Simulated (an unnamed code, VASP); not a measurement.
# AlN: VASP beside the unnamed code, part 2 of 2

One calculation is typed for both programs; each brings its own data sets. How far apart do they land? The structure shown is the start of the unnamed-code relaxation below; VASP solves that cell, so the two are compared at the walk's first step.

VASP 6.6.1 and the unnamed code.

So far. Step 4 (Comparison): The forces differ by 9.8 meV/Å r.m.s., which is 9.4 % of the r.m.s. force of 0.105 eV/Å (both taken over all components).

**6. VASP: single point, LDA, start cell, pair 2**

Level of this step: LDA; plane waves and PAW (N, Al) (VASP).

The same cell, functional (in two slightly different forms) and mesh now go to VASP, with its own data sets.

File INCAR:

```
SYSTEM = AlN
PREC = Accurate
ENCUT = 520
EDIFF = 1E-06
NELM = 120
ISMEAR = 0
SIGMA = 0.01
LREAL = .FALSE.
ALGO = Normal
GGA = CA
NBANDS = 10
LORBIT = 11
LWAVE = .FALSE.
LCHARG = .FALSE.
ISIF = 2
LASPH = .TRUE.
GGA_COMPAT = .FALSE.
EFERMI = MIDGAP
KPAR = 2
```

File POSCAR:

```
AlN
1.0
    0.0343560000      2.1619800000      2.1619800000
    2.1619800000      0.0343560000      2.1619800000
    2.1619800000      2.1619800000      0.0343560000
N Al
1 1
Direct
    0.2493247392      0.2493247392      0.2493247392
    0.0006752608      0.0006752608      0.0006752608
```

File KPOINTS:

```
Automatic mesh
0
Gamma
12 12 12
0 0 0
```

Potentials, in the order of the species: N and Al (LDA family, release 64).

Run with:

```sh
mpirun -np 2 vasp_std
```

Numbers of over 12 decimals in the logs are rounded to 6 here.

The log of the run:

```text
[... set-up lines as in an earlier step ...]
 entering main loop
       N       E                     dE             d eps       ncg     rms          rms(c)
DAV:   1     0.709681870549E+01    0.70968E+01   -0.40298E+03  4028   0.670E+02
DAV:   2    -0.183042424397E+02   -0.25401E+02   -0.24232E+02  4492   0.130E+02
DAV:   3    -0.189954638968E+02   -0.69122E+00   -0.68996E+00  4442   0.199E+01
DAV:   4    -0.189981781690E+02   -0.27143E-02   -0.27141E-02  4236   0.149E+00
[...]
DAV:  10    -0.163431804921E+02   -0.21409E-04   -0.54637E-05  4118   0.553E-02    0.386E-02
DAV:  11    -0.163431792020E+02    0.12901E-05   -0.28058E-06  4114   0.127E-02    0.370E-03
DAV:  12    -0.163431792226E+02   -0.20542E-07   -0.18505E-07  2070   0.357E-03
   1 F= -.16343179E+02 E0= -.16343179E+02  d E =0.000000E+00
```

Parts of OUTCAR (step 6):

```text
  Total        1.1267714      1.1267714      1.1267714     -0.4465148     -0.4465148     -0.4465148
  in kB       91.5035428     91.5035428     91.5035428    -36.2608518    -36.2608518    -36.2608518
  external PRESSURE =      91.5035428 kB  Pullay stress =       0.0000000 kB

 POSITION                                       TOTAL-FORCE (eV/Angst)
 -----------------------------------------------------------------------------------
      1.08664      1.08664      1.08664        -0.081073     -0.081073     -0.081073
      0.00294      0.00294      0.00294         0.081073      0.081073      0.081073
 -----------------------------------------------------------------------------------
    total drift:                                0.000115      0.000115      0.000115

  FREE ENERGIE OF THE ION-ELECTRON SYSTEM (eV)
  ---------------------------------------------------
  free  energy   TOTEN  =       -16.3431792226 eV

  energy  without entropy=      -16.3431792226  energy(sigma->0) =      -16.34317922

[... 1 part as in an earlier step ...]

[... 2 further parts left out ...]
[key lines of the parts left out:]
E-fermi :   7.8886
```

The run ends at a pressure of 9.15 GPa, with forces up to 0.14 eV/Å.

**7. Comparison**

Forces (eV/Å; atoms numbered as in POSCAR):

```csv
atom,"unnamed code x, y, z","VASP x, y, z"
N1,"-0.076, -0.076, -0.076","-0.081, -0.081, -0.081"
Al2,"0.076, 0.076, 0.076","0.081, 0.081, 0.081"
```

The forces differ by 5.0 meV/Å r.m.s., which is 6.2 % of the r.m.s. force of 0.081 eV/Å (both taken over all components).

**8. The unnamed code: relaxation, LDA**

The two programs are compared at the cell with which this relaxation starts, whose forces are those of its first step. The cell compared in this pair holds 19.40 Å³, against 19.73 Å³ for the pair before.

The structure compared here is the start of the unnamed-code relaxation; VASP solves that cell, so the two are compared at the walk's first step.

File input.yaml:

```yaml
crystal:
  lattice:
    - [0.0543114024, 2.1602246319, 2.1602246319]
    - [2.1602246319, 0.0543114024, 2.1602246319]
    - [2.1602246319, 2.1602246319, 0.0543114024]
  atoms:
    - { symbol: "N", position: [0.2486110943, 0.2486110943, 0.2486110943] }
    - { symbol: Al, position: [0.0013889057, 0.0013889057, 0.0013889057] }
  conventional_axes: [[-1, 1, 0], [0, -1, 1], [1, 1, 1]]
kpoints:
  mp_grid: { grid: [12, 12, 12] }
hamiltonian:
  xc: lda
  pseudopotentials: { kind: paw, paw: { folder: soft_1 }, xc_functional: pbe }
scf:
  occupations: { method: fixed }
output:
  forces: true
  stress: true
  eigenvalues: true
relax:
  adjacent_minimum: "off"
  f_tol: 0.001
  max_steps: 60
  cell: { stress_tol: 0.01, fix: [a, b, gamma] }
```

Run with:

```sh
dft run input.yaml --threads 4 --pin off --max-ram 10240MiB --backend cpu --events-out ev --progress --plain --runs-dir out
```

The log of the run:

```text
[...]
Crystal: 2 atoms, lattice volume = 19.401 Å³
Basis set: ecut = 420 eV, 357 PW (Γ)
Bands: 8, of which v1, the nominal top of the filled ones, is band 4 counted from 1 (3 counted from 0)
Symmetry: 6 space group operations
[...]
k-points: 189 of 1728 (time reversal used)
[...]
--- Band table (eV; the first three rows and the last of 189) ---
[...]
--- Relaxed structure (5 steps of the walk, 5 accepted, 2 SCFs on fresh bases) ---
[...]
cell:  # Å, volume = 19.4754 Å³
    - [0.059868, 2.165781, 2.165781]
    - [2.165781, 0.059868, 2.165781]
    - [2.165781, 2.165781, 0.059868]
  atoms:
    - { symbol: N, position: [0.247862, 0.247862, 0.247862] }
    - { symbol: Al, position: [0.00213819, 0.00213819, 0.00213819] }
[key lines of the parts left out:]
SCF converged after 4 iterations
Free energy (F): -889.748475 eV
Fermi energy:    7.545708 eV
P = ⅓ Tr σ = 11.4595 GPa (114.595 kbar)
```

Run time: 4.2 s. Hardware: 4 threads of Intel Xeon Platinum 8559C (Emerald Rapids), shared host; peak memory 0.39 GiB.

**9. VASP: single point, LDA, start cell, pair 3**

The same cell, functional (in two slightly different forms) and mesh now go to VASP, with its own data sets.

INCAR is that of step 6.

File POSCAR:

```
AlN
1.0
    0.0543110000      2.1602250000      2.1602250000
    2.1602250000      0.0543110000      2.1602250000
    2.1602250000      2.1602250000      0.0543110000
N Al
1 1
Direct
    0.2486110670      0.2486110670      0.2486110670
    0.0013888759      0.0013888759      0.0013888759
```

KPOINTS is that of step 6.

Run with:

```sh
mpirun -np 2 vasp_std
```

The log of the run:

```text
[... set-up lines as in an earlier step ...]
 entering main loop
       N       E                     dE             d eps       ncg     rms          rms(c)
DAV:   1     0.812325653157E+01    0.81233E+01   -0.40173E+03  3980   0.669E+02
DAV:   2    -0.183139358659E+02   -0.26437E+02   -0.25430E+02  4526   0.132E+02
DAV:   3    -0.190010400331E+02   -0.68710E+00   -0.68617E+00  4446   0.202E+01
DAV:   4    -0.190037165044E+02   -0.26765E-02   -0.26764E-02  4248   0.152E+00
[...]
DAV:  10    -0.163055981243E+02   -0.20262E-04   -0.66177E-05  4144   0.610E-02    0.360E-02
DAV:  11    -0.163055964491E+02    0.16752E-05   -0.45634E-06  4116   0.167E-02    0.405E-03
DAV:  12    -0.163055964870E+02   -0.37925E-07   -0.28968E-07  2084   0.452E-03
   1 F= -.16305596E+02 E0= -.16305596E+02  d E =0.000000E+00
```

Parts of OUTCAR (step 9):

```text
  Total        1.6257925      1.6257925      1.6257925     -0.6930838     -0.6930838     -0.6930838
  in kB      134.2579810    134.2579810    134.2579810    -57.2348726    -57.2348726    -57.2348726
  external PRESSURE =     134.2579810 kB  Pullay stress =       0.0000000 kB

 POSITION                                       TOTAL-FORCE (eV/Angst)
 -----------------------------------------------------------------------------------
      1.08761      1.08761      1.08761        -0.092638     -0.092638     -0.092638
      0.00608      0.00608      0.00608         0.092638      0.092638      0.092638
 -----------------------------------------------------------------------------------
    total drift:                               -0.000162     -0.000162     -0.000162

  FREE ENERGIE OF THE ION-ELECTRON SYSTEM (eV)
  ---------------------------------------------------
  free  energy   TOTEN  =       -16.3055964870 eV

  energy  without entropy=      -16.3055964870  energy(sigma->0) =      -16.30559649

[... 1 part as in an earlier step ...]

[... 2 further parts left out ...]
[key lines of the parts left out:]
E-fermi :   8.0805
```

The run ends at a pressure of 13.43 GPa, with forces up to 0.16 eV/Å.

**10. Side by side**

Forces (eV/Å; atoms numbered as in POSCAR):

```csv
atom,"unnamed code x, y, z","VASP x, y, z"
N1,"-0.085, -0.085, -0.085","-0.093, -0.093, -0.093"
Al2,"0.085, 0.085, 0.085","0.093, 0.093, 0.093"
```

The forces differ by 7.3 meV/Å r.m.s., which is 7.9 % of the r.m.s. force of 0.093 eV/Å (both taken over all components).

**11. Summary of results**

* r.m.s. force difference (single point, LDA, start cell, pair 1): 9.8 meV/Å
* r.m.s. force difference (single point, LDA, start cell, pair 2): 5.0 meV/Å
* r.m.s. force difference (single point, LDA, start cell, pair 3): 7.3 meV/Å

**Reading.** The r.m.s. force difference is 9.8 meV/Å (single point, LDA, start cell, pair 1), within the 12 meV/Å picked in this series as the mark of a large difference. 13 further pairs of this series are not shown here. Such differences can come from data sets, numerical settings and the points named under the comparisons, not from the functional's error against experiment.

[Lines on the potential files, build, host, timing and source positions are cut from VASP's logs without a mark.]

[Logs are printed without paths, hosts, clocks, repeated set-up lines and the standing remarks that a program may print on its own settings, such as how far it seeks lower states.]

[Hosts, paths, dates, database ids (printed as entryN), source tags and the programs' standing remarks are cut or masked in the printed files.]

[VASP runs that did not converge can be left out without a line of their own.]
